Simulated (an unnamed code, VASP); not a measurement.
**Cross-check of Ge (amorphous Ge) between VASP and the unnamed code**

One calculation is typed for both programs; each brings its own data sets. How far apart do they land? Of the first pair: The structure shown is the start of the unnamed-code relaxation below; VASP solves that cell, so the two are compared at the walk's first step.

Main program and level: unnamed code; plane waves, with VASP 6.6.1 beside it; PBE.

### 1. The starting structure

The cell holds 82 atoms: 82 Ge. Its edges and angles: a = 12.343 Å, b = 12.343 Å, c = 12.343 Å, α = 90.0°, β = 90.0°, γ = 90.0°. It derives from Ge (amorphous Ge). As first built, before any earlier steps moved the atoms or strained the cell (in the runner's words): 83 atoms (83 Ge) placed at random at 5.32 g/cm^3, melted at 3500 K for 10 ps at fixed volume with the Tersoff potential (Tersoff, Phys. Rev. B 39, 5566 (1989)). Quenched from 3500 K to 300 K at 20 K/ps and fixed volume, annealed at 1000 K for 20 ps, held 5 ps. Nearest the centre at fractional (0.366, 0.314, 0.102): Ge74 at 2.47 Å, Ge15 at 2.48 Å, Ge16 at 2.51 Å, Ge19 at 2.60 Å, Ge63 at 3.57 Å, Ge47 at 3.85 Å, Ge55 at 3.92 Å, Ge41 at 3.99 Å.

### 2. The unnamed code: relaxation, PBE

The unnamed code runs on its PAW soft_1 files.

The two programs are compared at the cell with which this relaxation starts, whose forces are those of its first step.

Input file input.yaml:

```yaml
crystal:
  lattice:
    - [12.3432, 0.0, 0.0]
    - [0.0, 12.3432, 0.0]
    - [0.0, 0.0, 12.3432]
  atoms:
    - { symbol: Ge, position: [0.49464, 0.86459, 0.87736] }
    - { symbol: Ge, position: [0.59494, 0.51635, 0.94972] }
    - { symbol: Ge, position: [0.46653, 0.91093, 0.6776] }
    - { symbol: Ge, position: [0.91361, 0.86677, 0.0958] }
    - { symbol: Ge, position: [0.57657, 0.36792, 0.61403] }
    - { symbol: Ge, position: [0.71916, 0.8777, 0.73734] }
    - { symbol: Ge, position: [0.36301, 0.97531, 0.15834] }
    - { symbol: Ge, position: [0.20071, 0.08634, 0.50045] }
    - { symbol: Ge, position: [0.04691, 0.68325, 0.30413] }
    - { symbol: Ge, position: [0.6887, 0.18329, 0.59981] }
    - { symbol: Ge, position: [0.06806, 0.7338, 0.11089] }
    - { symbol: Ge, position: [0.88527, 0.6497, 0.85445] }
    - { symbol: Ge, position: [0.9619, 0.47, 0.61845] }
    - { symbol: Ge, position: [0.24878, 0.2807, 0.5095] }
    - { symbol: Ge, position: [0.551, 0.28785, 0.17468] }
    - { symbol: Ge, position: [0.28223, 0.13256, 0.06409] }
    - { symbol: Ge, position: [0.82864, 0.19133, 0.04926] }
    - { symbol: Ge, position: [0.15611, 0.85238, 0.78935] }
    - { symbol: Ge, position: [0.40656, 0.49588, 0.00526] }
    - { symbol: Ge, position: [0.46835, 0.10902, 0.57285] }
    - { symbol: Ge, position: [0.84636, 0.14736, 0.47652] }
    - { symbol: Ge, position: [0.39273, 0.75655, 0.57387] }
    - { symbol: Ge, position: [0.75522, 0.27309, 0.35272] }
    - { symbol: Ge, position: [0.74835, 0.11559, 0.77695] }
    - { symbol: Ge, position: [0.38967, 0.8265, 0.3849] }
    - { symbol: Ge, position: [0.3938, 0.03251, 0.36871] }
    - { symbol: Ge, position: [0.27686, 0.58329, 0.88329] }
    - { symbol: Ge, position: [0.84737, 0.50796, 0.13795] }
    - { symbol: Ge, position: [0.36405, 0.64311, 0.14803] }
    - { symbol: Ge, position: [0.6161, 0.5625, 0.3119] }
    - { symbol: Ge, position: [0.26357, 0.99119, 0.67372] }
    - { symbol: Ge, position: [0.09876, 0.99402, 0.3516] }
    - { symbol: Ge, position: [0.84458, 0.57153, 0.47633] }
    - { symbol: Ge, position: [0.83461, 0.27759, 0.86762] }
    - { symbol: Ge, position: [0.14786, 0.30819, 0.84821] }
    - { symbol: Ge, position: [0.79791, 0.84175, 0.26426] }
    - { symbol: Ge, position: [0.63211, 0.85957, 0.39568] }
    - { symbol: Ge, position: [0.1937, 0.7918, 0.57687] }
    - { symbol: Ge, position: [0.1189, 0.53485, 0.41348] }
    - { symbol: Ge, position: [0.98344, 0.30048, 0.7384] }
    - { symbol: Ge, position: [0.64708, 0.46979, 0.13417] }
    - { symbol: Ge, position: [0.64495, 0.81861, 0.12727] }
    - { symbol: Ge, position: [0.62181, 0.71579, 0.93897] }
    - { symbol: Ge, position: [0.8471, 0.64342, 0.2915] }
    - { symbol: Ge, position: [0.69787, 0.43635, 0.46124] }
    - { symbol: Ge, position: [0.06184, 0.2894, 0.26019] }
    - { symbol: Ge, position: [0.62728, 0.1498, 0.05546] }
    - { symbol: Ge, position: [0.92277, 0.01884, 0.72549] }
    - { symbol: Ge, position: [0.90257, 0.9584, 0.41281] }
    - { symbol: Ge, position: [0.51403, 0.73288, 0.25312] }
    - { symbol: Ge, position: [0.56454, 0.17518, 0.34219] }
    - { symbol: Ge, position: [0.87566, 0.31878, 0.19815] }
    - { symbol: Ge, position: [0.01188, 0.73014, 0.71095] }
    - { symbol: Ge, position: [0.97571, 0.0505, 0.05386] }
    - { symbol: Ge, position: [0.28169, 0.54456, 0.3027] }
    - { symbol: Ge, position: [0.78474, 0.53217, 0.72481] }
    - { symbol: Ge, position: [0.98603, 0.5738, 0.00779] }
    - { symbol: Ge, position: [0.2873, 0.32946, 0.70077] }
    - { symbol: Ge, position: [0.45107, 0.49325, 0.40345] }
    - { symbol: Ge, position: [0.44634, 0.29894, 0.45995] }
    - { symbol: Ge, position: [0.58384, 0.19634, 0.86538] }
    - { symbol: Ge, position: [0.63556, 0.67182, 0.70613] }
    - { symbol: Ge, position: [0.14805, 0.46242, 0.98227] }
    - { symbol: Ge, position: [0.23084, 0.12485, 0.86747] }
    - { symbol: Ge, position: [0.48029, 0.57433, 0.59831] }
    - { symbol: Ge, position: [0.25907, 0.80764, 0.0893] }
    - { symbol: Ge, position: [0.63865, 0.98011, 0.56646] }
    - { symbol: Ge, position: [0.30711, 0.78043, 0.89919] }
    - { symbol: Ge, position: [0.06202, 0.01224, 0.87349] }
    - { symbol: Ge, position: [0.1774, 0.8145, 0.3768] }
    - { symbol: Ge, position: [0.0122, 0.1564, 0.59529] }
    - { symbol: Ge, position: [0.05897, 0.34185, 0.45692] }
    - { symbol: Ge, position: [0.53478, 0.9686, 0.05059] }
    - { symbol: Ge, position: [0.20428, 0.40671, 0.17537] }
    - { symbol: Ge, position: [0.31031, 0.52547, 0.69673] }
    - { symbol: Ge, position: [0.73023, 0.73431, 0.53526] }
    - { symbol: Ge, position: [0.40909, 0.17901, 0.76612] }
    - { symbol: Ge, position: [0.13496, 0.58816, 0.60971] }
    - { symbol: Ge, position: [0.6661, 0.38404, 0.81274] }
    - { symbol: Ge, position: [0.11574, 0.11204, 0.18651] }
    - { symbol: Ge, position: [0.7992, 0.82144, 0.92658] }
    - { symbol: Ge, position: [0.89546, 0.85583, 0.59586] }
kpoints:
  mp_grid: { grid: [1, 1, 1] }
hamiltonian:
  xc: pbe
  pseudopotentials: { kind: paw, paw: { folder: soft_1 } }
scf:
  occupations: { method: fermi_dirac, width: 0.05 }
output:
  forces: true
  eigenvalues: true
relax:
  f_tol: 0.05
  max_steps: 90
```

The run is started by

```bash
dft run input.yaml --threads 8 --pin off --max-ram 15872MiB --backend cpu --events-out ev --progress --plain --runs-dir out
```

Numbers of over 12 decimals in the logs are rounded to 6 here.

Output:

```text
Engine: dft, aarch64-unknown-linux-gnu
Pseudopotentials: kind: paw
Pseudopotential: Ge, paw, valence charge 14, recommended cutoff 420 eV (normal), soft_1/Ge.paw
Functional definition: PBE
  parameter kappa = 0.804
  parameter beta = 0.066725
  exchange = pbe_x(kappa = kappa, mu = beta*pi^2/3)
  correlation = pbe_c(beta = beta)
Crystal: 82 atoms, lattice volume = 1880.543 Å³
Basis set: ecut = 420 eV, 36785 PW (Γ), exchange–correlation on 180×180×180 points (8 copies of the dense FFT grid, shifted against one another)
Bands: 689, of which v1, the nominal top of the filled ones, is band 574 counted from 1 (573 counted from 0)
Symmetry: 1 space group operations
Space group: P1 (ITA 1), of the structure as read, at distance tolerance 1.2e-4 Å
k-points: 1
Non-local potential: Ge, projectors of the file, l = 0: 2, l = 1: 2, l = 2: 3, l = 3: 1
PAW form: soft (Blöchl's): semilocal exchange-correlation on the pseudo side does not see the compensation charge
PAW one-centre angular grid: Ge, 590 points (default); XC on 64 Gauss nodes
Initial density: superposition of atomic densities (chi_scale 0.1, normalization cell)
Initial wavefunctions: pseudopotential atomic-orbital guess
Functional: x = pbe(κ = 0.804, μ = 0.219515), c = pbe(β = 0.066725)
SCF iter   1: F=—  HF=-352171.563806 eV  |F-HF|=—  |Δ(HF+E_count)|=         —  Δρ=2.83e-2  dr2=1.56e1  ethr=3.10e-3  ⟨swp⟩=6.0  Hψ=2463  notcnv=0
preconditioner: auto → LDOS  [metal: Δε(μ)=0.088 eV  Ē_g=21.950 eV  σ=0.050 eV  W_gap=0.41  n_scr=484 (ndim 8)  ℏωp=29.0 eV  f_vac=0.028  D(μ)=17.78/eV (n_scr^D=80)  β→1.0]
SCF iter   2: F=—  HF=-352170.604003 eV  |F-HF|=—  |Δ(HF+E_count)|=   9.60e-1  Δρ=7.96e-3  dr2=3.82e0  ethr=1.36e-3  ⟨swp⟩=3.0  Hψ=953  notcnv=0  defer=90
SCF iter   3: F=—  HF=-352170.076660 eV  |F-HF|=—  |Δ(HF+E_count)|=   5.27e-1  Δρ=4.08e-3  dr2=1.26e0  ethr=3.33e-4  ⟨swp⟩=5.0  Hψ=1221  notcnv=0  defer=90
SCF iter   4: F=—  HF=-352169.799484 eV  |F-HF|=—  |Δ(HF+E_count)|=   2.77e-1  Δρ=1.51e-3  dr2=1.47e-1  ethr=1.10e-4  ⟨swp⟩=3.0  Hψ=847  notcnv=0  defer=85
SCF iter   5: F=—  HF=-352169.766689 eV  |F-HF|=—  |Δ(HF+E_count)|=   3.28e-2  Δρ=3.73e-4  dr2=9.91e-3  ethr=1.28e-5  ⟨swp⟩=2.0  Hψ=777  notcnv=0  defer=85
SCF iter   6: F=—  HF=-352169.766297 eV  |F-HF|=—  |Δ(HF+E_count)|=   3.92e-4  Δρ=9.84e-5  dr2=5.72e-4  ethr=8.63e-7  ⟨swp⟩=2.0  Hψ=1179  notcnv=0  defer=85
SCF iter   7: F=—  HF=-352169.766304 eV  |F-HF|=—  |Δ(HF+E_count)|=   7.07e-6  Δρ=3.99e-5  dr2=1.03e-4  ethr=4.98e-8  ⟨swp⟩=2.0  Hψ=1264  notcnv=0  defer=85
SCF iter   8: F=-352169.766285 eV  HF=-352169.766301 eV  |F-HF|=1.61e-5  |Δ(HF+E_count)|=   2.78e-6  Δρ=1.74e-5  dr2=2.08e-5  ethr=5.44e-9  ⟨swp⟩=8.0  Hψ=3232  notcnv=0
SCF 1 converged in 8 iterations: F = -352169.766285 eV  dr2 = 2.08e-5
  greatest PAW one-centre occupation: 0.998 electrons in one spin orbital (limit 2), on the Ge atom at site 19 (counted from 0), in its partial waves of l = 2
relax step   1: F+E_penalty+E_count = -352169.76628521 eV  Δ(F+E_penalty+E_count) = +0.000e0 eV  max|allowed force component| = 6.124e-1 eV/Å  Δτ_max = 0.0000 Å  (8 SCF iters, dr2 threshold 6.25e-5 eV, accepted)
Initial density: handed on by an earlier stage of this run
Initial wavefunctions: those handed on with the density
iter 1 solved again at ethr=1.26e-5 eV; its pass at ethr=3.10e-3 eV (dr2=1.44e-1 eV) is discarded
SCF iter   1: F=—  HF=-352170.231597 eV  |F-HF|=—  |Δ(HF+E_count)|=         —  Δρ=3.11e-3  dr2=1.61e-1  ethr=1.26e-5  ⟨swp⟩=2.0  Hψ=2052  notcnv=0  defer=90
preconditioner: auto → LDOS  [insulator: Δε(μ)=0.136 eV  Ē_g=22.104 eV  σ=0.050 eV  W_gap=0.59  n_scr=484 (ndim 8)  ℏωp=29.0 eV  f_vac=0.063  D(μ)=16.28/eV (n_scr^D=80)  ε∞_Penn≈2.7  β→1.0]
SCF iter   2: F=—  HF=-352170.228179 eV  |F-HF|=—  |Δ(HF+E_count)|=   3.42e-3  Δρ=9.21e-4  dr2=4.12e-2  ethr=1.26e-5  ⟨swp⟩=2.0  Hψ=1179  notcnv=0  defer=90
SCF iter   3: F=—  HF=-352170.221452 eV  |F-HF|=—  |Δ(HF+E_count)|=   6.73e-3  Δρ=3.36e-4  dr2=9.89e-3  ethr=3.59e-6  ⟨swp⟩=2.0  Hψ=1172  notcnv=0  defer=90
SCF iter   4: F=—  HF=-352170.221331 eV  |F-HF|=—  |Δ(HF+E_count)|=   1.21e-4  Δρ=1.18e-4  dr2=8.67e-4  ethr=8.61e-7  ⟨swp⟩=2.0  Hψ=781  notcnv=0  defer=90
SCF iter   5: F=—  HF=-352170.221213 eV  |F-HF|=—  |Δ(HF+E_count)|=   1.17e-4  Δρ=3.70e-5  dr2=1.01e-4  ethr=7.55e-8  ⟨swp⟩=2.0  Hψ=1165  notcnv=0  defer=90
SCF iter   6: F=-352170.221200 eV  HF=-352170.221205 eV  |F-HF|=4.78e-6  |Δ(HF+E_count)|=   8.40e-6  Δρ=1.16e-5  dr2=6.77e-6  ethr=2.04e-9  ⟨swp⟩=8.0  Hψ=2654  notcnv=0
SCF 2 converged in 6 iterations: F = -352170.221200 eV  dr2 = 6.77e-6
relax step   2: F+E_penalty+E_count = -352170.22120016 eV  Δ(F+E_penalty+E_count) = -4.549e-1 eV  max|allowed force component| = 5.785e-1 eV/Å  Δτ_max = 0.1991 Å  (6 SCF iters, dr2 threshold 2.34e-5 eV, accepted)
[... from here the SCF lines of each step are left out ...]
[...]
--- Relaxed structure (9 steps of the walk, 9 accepted, 0 SCFs on fresh bases) ---
  F+E_penalty+E_count = -352171.17621658 eV   max|allowed force component| = 3.244e-2 eV/Å
  atoms:
    - { symbol: Ge, position: [0.501467, 0.869029, 0.882505] }
    - { symbol: Ge, position: [0.591625, 0.529375, 0.931313] }
    - { symbol: Ge, position: [0.463586, 0.910892, 0.679881] }
    - { symbol: Ge, position: [0.915227, 0.861983, 0.097653] }
    - { symbol: Ge, position: [0.572984, 0.365630, 0.615169] }
    - { symbol: Ge, position: [0.724694, 0.886362, 0.759794] }
    - { symbol: Ge, position: [0.360769, 0.995525, 0.165053] }
    - { symbol: Ge, position: [0.201939, 0.086026, 0.497183] }
    - { symbol: Ge, position: [0.062111, 0.674884, 0.305054] }
    - { symbol: Ge, position: [0.678969, 0.176248, 0.602061] }
    - { symbol: Ge, position: [0.076562, 0.737457, 0.114545] }
    - { symbol: Ge, position: [0.904286, 0.639271, 0.851065] }
    - { symbol: Ge, position: [0.968059, 0.471688, 0.609638] }
    - { symbol: Ge, position: [0.244596, 0.281422, 0.505072] }
    - { symbol: Ge, position: [0.540680, 0.320598, 0.159232] }
    - { symbol: Ge, position: [0.268632, 0.167376, 0.098473] }
    - { symbol: Ge, position: [0.824842, 0.191983, 0.045711] }
    - { symbol: Ge, position: [0.161391, 0.855602, 0.792950] }
    - { symbol: Ge, position: [0.424202, 0.476100, 0.027895] }
    - { symbol: Ge, position: [0.471057, 0.106121, 0.561312] }
    - { symbol: Ge, position: [0.824214, 0.147998, 0.467461] }
    - { symbol: Ge, position: [0.395465, 0.752646, 0.578286] }
    - { symbol: Ge, position: [0.730660, 0.266064, 0.328829] }
    - { symbol: Ge, position: [0.741691, 0.105586, 0.780746] }
[...]
- { symbol: Ge, position: [0.318691, 0.521001, 0.703311] }
    - { symbol: Ge, position: [0.729113, 0.724502, 0.543840] }
    - { symbol: Ge, position: [0.395363, 0.170314, 0.763837] }
    - { symbol: Ge, position: [0.144673, 0.585158, 0.608692] }
    - { symbol: Ge, position: [0.669086, 0.383098, 0.810901] }
    - { symbol: Ge, position: [0.099605, 0.104201, 0.194688] }
    - { symbol: Ge, position: [0.811579, 0.802937, 0.930205] }
    - { symbol: Ge, position: [0.884443, 0.856028, 0.603412] }
```

The job ended after 3.3 min (8 threads of Arm Neoverse V2, shared host; peak memory 3.3 GiB).

In the SCF lines HF is the Harris–Foulkes energy and dr2 the Hartree energy of the density residual, in eV; the loop may stop once dr2 is under the threshold and the program's other checks hold. Hψ counts applications of the Hamiltonian.

### 3. VASP: single point, PBE, start cell, pair 1

The same cell, functional, mesh and smearing now go to VASP, with its own data sets.

Lines of VASP's logs that name or quote its potential files are left out.

Input file INCAR:

```
SYSTEM = Ge
PREC = Accurate
ENCUT = 410
EDIFF = 1E-06
NELM = 120
ISMEAR = -1
SIGMA = 0.05
LREAL = Auto
ALGO = Normal
GGA = PE
NBANDS = 672
LORBIT = 11
LWAVE = .FALSE.
LCHARG = .FALSE.
ISIF = 2
LASPH = .TRUE.
GGA_COMPAT = .FALSE.
EFERMI = MIDGAP
NCORE = 2
```

Input file POSCAR:

```
Ge
1.0
   12.3432000000      0.0000000000      0.0000000000
    0.0000000000     12.3432000000      0.0000000000
    0.0000000000      0.0000000000     12.3432000000
Ge
82
Direct
    0.4946367231      0.8645894096      0.8773575734
    0.5949429645      0.5163490829      0.9497213040
    0.4665321797      0.9109307149      0.6776038629
    0.9136123534      0.8667687472      0.0958017370
    0.5765684749      0.3679191782      0.6140303973
    0.7191571067      0.8776978417      0.7373371573
    0.3630095923      0.9753062415      0.1583381943
    0.2007097025      0.0863390369      0.5004536911
    0.0469084192      0.6832506967      0.3041269687
    0.6887030916      0.1832912049      0.5998120423
    0.0680617668      0.7337967464      0.1108869661
    0.8852728628      0.6497018601      0.8544461728
    0.9618980491      0.4699996759      0.6184538855
    0.2487766544      0.2806970640      0.5095032082
    0.5509997407      0.2878508004      0.1746791756
    0.2822282714      0.1325588178      0.0640919697
    0.8286424914      0.1913280187      0.0492578910
    0.1561102469      0.8523802580      0.7893496014
    0.4065639380      0.4958762720      0.0052579558
    0.4683469441      0.1090235919      0.5728498282
    0.8463607492      0.1473604900      0.4765214855
    0.3927263595      0.7565461145      0.5738706332
    0.7552174477      0.2730896364      0.3527205263
    0.7483472681      0.1155940113      0.7769460108
    0.3896720461      0.8265036619      0.3849001880
    0.3938038758      0.0325118284      0.3687131376
    0.2768568929      0.5832928252      0.8832879642
    0.8473734526      0.5079638992      0.1379463996
    0.3640466006      0.6431071359      0.1480329250
    0.6160963121      0.5624959492      0.3118964288
    0.2635702249      0.9911935317      0.6737231836
    0.0987588308      0.9940209994      0.3516025018
    0.8445783913      0.5715292631      0.4763270465
    0.8346133904      0.2775860393      0.8676194180
    0.1478627908      0.3081939854      0.8482079202
    0.7979130209      0.8417509236      0.2642588632
    0.6321132283      0.8595664009      0.3956834532
    0.1937017953      0.7917962927      0.5768682351
    0.1188994750      0.5348531985      0.4134827273
    0.9834402748      0.3004812366      0.7383984704
    0.6470769330      0.4697890336      0.1341710415
    0.6449462052      0.8186126774      0.1272684555
    0.6218079590      0.7157868300      0.9389704453
    0.8470979973      0.6434230994      0.2914965325
    0.6978660315      0.4363536198      0.4612418174
    0.0618397174      0.2893982112      0.2601918465
    0.6272765571      0.1497990797      0.0554637371
    0.9227671917      0.0188362823      0.7254925789
    0.9025698360      0.9583981463      0.4128102923
    0.5140320176      0.7328812626      0.2531191263
    0.5645375591      0.1751814764      0.3421884114
    0.8756562318      0.3187828116      0.1981495884
    0.0118769849      0.7301429127      0.7109501588
    0.9757113228      0.0504974399      0.0538596150
    0.2816935641      0.5445589474      0.3027010824
    0.7847397757      0.5321715600      0.7248120423
    0.9860327954      0.5737977186      0.0077937650
    0.2872998898      0.3294607557      0.7007664139
    0.4510661741      0.4932513449      0.4034529133
    0.4463429257      0.2989419275      0.4599536587
    0.5838437358      0.1963429257      0.8653833690
    0.6355564197      0.6718193013      0.7061296908
    0.1480491283      0.4624165532      0.9822736405
    0.2308396526      0.1248460691      0.8674735887
    0.4802887420      0.5743324260      0.5983132413
    0.2590738220      0.8076430747      0.0892961307
    0.6386512412      0.9801105062      0.5664576447
    0.3071083674      0.7804297103      0.8991914576
    0.0620179532      0.0122415581      0.8734930974
    0.1774013222      0.8144970510      0.3767985612
    0.0122010500      0.1564019055      0.5952913345
    0.0589717415      0.3418481431      0.4569236503
    0.5347802839      0.9685980945      0.0505865578
    0.2042825199      0.4067097673      0.1753678139
    0.3103085099      0.5254715147      0.6967318037
    0.7302320306      0.7343071489      0.5352582799
    0.4090916456      0.1790135459      0.7661222373
    0.1349568993      0.5881619029      0.6097122302
    0.6660995528      0.3840414155      0.8127389980
    0.1157398406      0.1120373971      0.1865075507
    0.7992011796      0.8214401452      0.9265830579
    0.8954566077      0.8558315510      0.5958584484
```

Input file KPOINTS:

```
Automatic mesh
0
Gamma
1 1 1
0 0 0
```

PAW data sets: Ge_d (PBE family, release 64).

The run is started by

```bash
mpirun -np 8 vasp_gam
```

Output:

```text
[banner, memory and clock lines left out]
running    8 mpi-ranks, on    1 nodes
[...]
LDA part: xc-table for (Slater+PW92), standard interpolation
 POSCAR, INCAR and KPOINTS ok, starting setup
[...]
entering main loop
       N       E                     dE             d eps       ncg     rms          rms(c)
DAV:   1     0.216368492066E+05    0.21637E+05   -0.40756E+05  1344   0.483E+03
DAV:   2     0.501365677013E+04   -0.16623E+05   -0.16033E+05  1344   0.107E+03
DAV:   3     0.647575116845E+03   -0.43661E+04   -0.41829E+04  1344   0.299E+02
DAV:   4    -0.257803731910E+03   -0.90538E+03   -0.82579E+03  1520   0.127E+02
[...]
DAV:  17    -0.351021192826E+03   -0.21200E-04   -0.19313E-04  1800   0.445E-02    0.381E-03
DAV:  18    -0.351021196461E+03   -0.36351E-05   -0.39681E-05  1352   0.294E-02    0.246E-03
DAV:  19    -0.351021196726E+03   -0.26563E-06   -0.60902E-06  1208   0.171E-02
   1 F= -.35102120E+03 E0= -.35093944E+03  d E =-.163514E+00
```

OUTCAR, selected parts (step 3):

```text
  FREE ENERGIE OF THE ION-ELECTRON SYSTEM (eV)
  ---------------------------------------------------
  free  energy   TOTEN  =      -351.0211967264 eV

  energy  without entropy=     -350.8576824041  energy(sigma->0) =     -350.93943957
```

The gap is under twice the smearing width, so the edge states are partly filled and the run can't tell a small gap from a semimetal.

### 4. Comparison

Known differences besides the potentials themselves: the cutoff is 420 eV in the unnamed code and 410 eV in VASP (PREC = Accurate, projectors in real space). Total energies have different zeros and are not compared.

Forces on 10 of the 82 atoms, those with the largest forces and the largest differences (eV/Å; atoms numbered as in POSCAR):

| atom | unnamed code x, y, z | VASP x, y, z |
| --- | --- | --- |
| Ge2 | -0.062, 0.098, -0.028 | -0.064, 0.097, -0.023 |
| Ge15 | -0.081, 0.274, -0.270 | -0.081, 0.269, -0.273 |
| Ge16 | -0.268, 0.612, 0.476 | -0.269, 0.610, 0.478 |
| Ge19 | 0.091, -0.462, 0.550 | 0.092, -0.459, 0.547 |
| Ge23 | -0.143, 0.216, -0.254 | -0.138, 0.216, -0.254 |
| Ge38 | 0.009, 0.047, -0.005 | 0.012, 0.048, -0.011 |
| Ge39 | 0.086, -0.012, -0.159 | 0.088, -0.008, -0.163 |
| Ge51 | -0.316, -0.222, 0.129 | -0.317, -0.220, 0.127 |
| Ge74 | 0.232, -0.258, -0.374 | 0.233, -0.261, -0.374 |
| Ge80 | 0.141, -0.293, -0.188 | 0.139, -0.292, -0.188 |

The forces differ by 2.2 meV/Å r.m.s., which is 1.9 % of the r.m.s. force of 0.114 eV/Å (both taken over all components).

### 5. The unnamed code: relaxation, PBE

This run makes the geometry at which the two programs are then compared.

The structure compared here is the end of the unnamed-code relaxation.

This is the run of step 2 again, met here at its other cell.

[end of part 1 of 2]

[Lines on the potential files, build, host, timing and source positions are cut from VASP's logs without a mark.]

[Logs are printed without paths, hosts, clocks, repeated set-up lines and the standing remarks that a program may print on its own settings, such as how far it seeks lower states.]

[Hosts, paths, dates, database ids (printed as entryN), source tags and the programs' standing remarks are cut or masked in the printed files.]

[VASP runs that did not converge can be left out without a line of their own.]
